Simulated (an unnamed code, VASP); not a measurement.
# KScSe2 in two plane-wave programs, part 2 of 2

One calculation is typed for both programs; each brings its own data sets and cutoff. How far apart do they land? The cell is invented: As first built, before any earlier steps moved the atoms: it takes the ScAgSe2 structure with some of its atoms replaced by other elements, volume scaled by an estimate. It may not be a known or stable phase. The cell comes out of the VASP series on this material, whose earlier steps may have relaxed, scaled or displaced it; both programs get it as it stands.

VASP 6.6.1 and the unnamed code.

So far. Step 2 (unnamed code: single point, PBE): The run ends at a pressure of -0.08 GPa, with forces up to 0.011 eV/Å.

## 5. VASP: band structure, PBE (continued)

Level of this step: PBE; plane waves and PAW (Se, Sc_sv, K_sv); invented cell (VASP).

Numbers of over 12 decimals in the logs are rounded to 6 here.

From OUTCAR (step 5):

```text
  Total        0.0101257      0.0101257      0.0260518     -0.0000000      0.0000000      0.0000000
  in kB        0.1509174      0.1509173      0.3882865     -0.0000000      0.0000000      0.0000000
  external PRESSURE =       0.2300404 kB  Pullay stress =       0.0000000 kB

 POSITION                                       TOTAL-FORCE (eV/Angst)
 -----------------------------------------------------------------------------------
     -0.00000      2.30571      1.50636         0.000000     -0.000000      0.002908
      1.99681      1.15286      6.27641        -0.000000      0.000000     -0.002908
      0.00000      0.00000      0.00000         0.000000      0.000000     -0.000000
      0.00000      0.00000      3.89139         0.000000      0.000000     -0.000000
 -----------------------------------------------------------------------------------
    total drift:                                0.000000      0.000000      0.000000

  FREE ENERGIE OF THE ION-ELECTRON SYSTEM (eV)
  ---------------------------------------------------
  free  energy   TOTEN  =       -20.6880966161 eV

  energy  without entropy=      -20.6880965584  energy(sigma->0) =      -20.68809659

[... 1 part as in an earlier step ...]

[... 2 further parts left out ...]
[key lines of the parts left out:]
E-fermi :   2.8036
```

Spin-orbit coupling is off here; it would split degenerate levels, and it lifts a valence top of Se p states by about 0.1 eV.

## 6. The unnamed code: band structure, PBE

The same cell, functional, mesh and smearing now go to the unnamed code, which takes its cutoff from its data sets.

The cell comes out of the VASP series on this material, whose earlier steps may have relaxed, scaled or displaced it; both programs get it as it stands.

Input file input.yaml:

```yaml
crystal:
  lattice:
    - [3.9936107685, 0.0, 0.0]
    - [-1.9968053843, 3.4585680172, 0.0]
    - [0.0, 0.0, 7.7827775027]
  atoms:
    - { symbol: Se, position: [0.33333333, 0.66666667, 0.1935507779] }
    - { symbol: Se, position: [0.66666667, 0.33333333, 0.8064492221] }
    - { symbol: Sc, position: [0.0, 0.0, 0.0] }
    - { symbol: K, position: [0.0, 0.0, 0.5] }
hamiltonian:
  xc: pbe
  pseudopotentials: { kind: paw }
kpoints:
  mp_grid: { grid: [8, 8, 4] }
  band_path:
    path:
      - [0.0, 0.0, 0.0]
      - [0.13333, 0.0, 0.0]
      - [0.3, 0.0, 0.0]
      - [0.46667, 0.0, 0.0]
      - [0.5, 0.0, 0.0]
      - [0.46667, 0.06667, 0.0]
      - [0.41111, 0.17778, 0.0]
      - [0.35556, 0.28889, 0.0]
      - [0.28889, 0.28889, 0.0]
      - [0.17778, 0.17778, 0.0]
      - [0.06667, 0.06667, 0.0]
      - [0.0, 0.0, 0.03333]
      - [0.0, 0.0, 0.2]
      - [0.0, 0.0, 0.36667]
      - [0.0, 0.0, 0.5]
      - [0.16667, 0.0, 0.5]
      - [0.3, 0.0, 0.5]
      - [0.46667, 0.0, 0.5]
      - [0.46667, 0.06667, 0.5]
      - [0.41111, 0.17778, 0.5]
      - [0.35556, 0.28889, 0.5]
      - [0.28889, 0.28889, 0.5]
      - [0.17778, 0.17778, 0.5]
      - [0.06667, 0.06667, 0.5]
      - [0.5, 0.0, 0.46667]
      - [0.5, 0.0, 0.3]
      - [0.5, 0.0, 0.13333]
      - [0.33333, 0.33333, 0.0]
      - [0.33333, 0.33333, 0.16667]
      - [0.33333, 0.33333, 0.33333]
      - [0.33333, 0.33333, 0.5]
    npoints: 1
scf:
  occupations: { method: fermi_dirac, width: 0.05 }
  n_extra_bands: 8
output:
  forces: true
  stress: true
  eigenvalues: true
```

Started as:

```bash
dft run input.yaml --threads 2 --pin off --max-ram 4608MiB --backend cpu --events-out ev --progress --plain --runs-dir out
```

The log of the run:

```text
[...]
Crystal: 4 atoms, lattice volume = 107.497 Å³
Basis set: ecut = 420 eV, 2127 PW (Γ), exchange–correlation on 54×54×108 points (8 copies of the dense FFT grid, shifted against one another)
Bands: 34, of which v1, the nominal top of the filled ones, is band 26 counted from 1 (25 counted from 0)
Symmetry: 12 space group operations
[...]
k-points: 35 of 256
[...]
k-point 0: bands = [... 22 lower, 5.1504, 6.1780, 6.8099, 6.8099, 8.6088, 8.7478, 8.7478, 9.8216, ... 4 higher]
  k-point 1: bands = [... 22 lower, 5.1669, 5.7106, 6.7643, 6.7643, 8.7558, 8.7558, 8.8742, 10.2264, ... 4 higher]
  k-point 2: bands = [... 22 lower, 5.1839, 5.2477, 6.7190, 6.7190, 8.7636, 8.7636, 9.0546, 10.7296, ... 4 higher]
  k-point 34: bands = [... 22 lower, 4.3540, 4.9278, 5.1571, 5.2213, 8.9610, 9.4213, 9.4833, 10.1823, ... 4 higher]
[key lines of the parts left out:]
SCF converged after 6 iterations
Free energy (F): -14618.160642 eV
Fermi energy:    7.498371 eV
P = ⅓ Tr σ = -0.0801 GPa (-0.801 kbar)
```

Run time: 4.1 s. Hardware: 2 threads of Arm Neoverse V2, shared host; peak memory 0.43 GiB.

## 7. Differences

The two programs side by side:

```tsv
quantity	unnamed code	VASP	difference
pressure (GPa)	-0.08	0.02	-0.10
gap over the path points (eV)	1.417	1.406	+0.011
```

Levels at points of the path, from each program's valence-band top (eV; 4 filled, then empty):

```tsv
k (reciprocal lattice)	unnamed code	VASP
0.000 0.000 0.000	-1.66 -0.63 0.00 0.00 1.80 1.94 1.94	-1.67 -0.63 0.00 0.00 1.79 1.93 1.93
0.133 0.000 0.000	-1.64 -0.92 -0.53 -0.29 1.83 2.09 2.21	-1.64 -0.92 -0.53 -0.30 1.82 2.08 2.20
0.300 0.000 0.000	-2.24 -1.58 -0.91 -0.86 1.62 2.59 2.61	-2.24 -1.59 -0.92 -0.87 1.61 2.58 2.60
0.467 0.000 0.000	-1.93 -1.59 -1.46 -1.11 1.42 2.70 2.79	-1.94 -1.59 -1.47 -1.11 1.41 2.69 2.78
0.500 0.000 0.000	-1.90 -1.59 -1.49 -1.12 1.42 2.70 2.79	-1.90 -1.59 -1.50 -1.12 1.41 2.69 2.78
0.467 0.067 0.000	-1.90 -1.62 -1.48 -1.25 1.52 2.70 2.77	-1.91 -1.63 -1.49 -1.25 1.51 2.69 2.76
0.411 0.178 0.000	-2.15 -1.70 -1.59 -1.51 1.91 2.69 2.69	-2.16 -1.71 -1.59 -1.52 1.90 2.68 2.68
0.356 0.289 0.000	-2.74 -1.69 -1.61 -1.61 2.16 2.63 2.68	-2.74 -1.70 -1.62 -1.61 2.15 2.62 2.67
0.289 0.289 0.000	-2.57 -1.73 -1.67 -1.49 2.15 2.58 2.69	-2.57 -1.73 -1.68 -1.49 2.14 2.57 2.69
0.178 0.178 0.000	-2.27 -1.75 -1.17 -0.89 1.98 2.38 2.73	-2.28 -1.75 -1.18 -0.89 1.96 2.37 2.72
```

At this near-relaxed geometry the largest component of a force difference is 14 meV/Å. Among the levels compared (up to four filled and three empty ones at each point), filled levels agree within 7 meV and empty ones within 12 meV.

## 8. Outcome

| Property | Result |
| --- | --- |
| difference in gap on the k mesh (single point, PBE) | 0.010 eV |
| difference in gap over the path points (band structure, PBE) | 0.011 eV |

In words: The difference in gap over the path points is 0.011 eV (band structure, PBE), within the 0.08 eV picked in this series as the mark of a large difference. Differences of this kind measure data sets and numerical settings, not the functional's error against experiment.

[Lines on the potential files, build, host, timing and source positions are cut from VASP's logs without a mark.]

[Logs are printed without paths, hosts, clocks, repeated set-up lines and the standing remarks that a program may print on its own settings, such as how far it seeks lower states.]

[Hosts, paths, dates, database ids (printed as entryN), source tags and the programs' standing remarks are cut or masked in the printed files.]
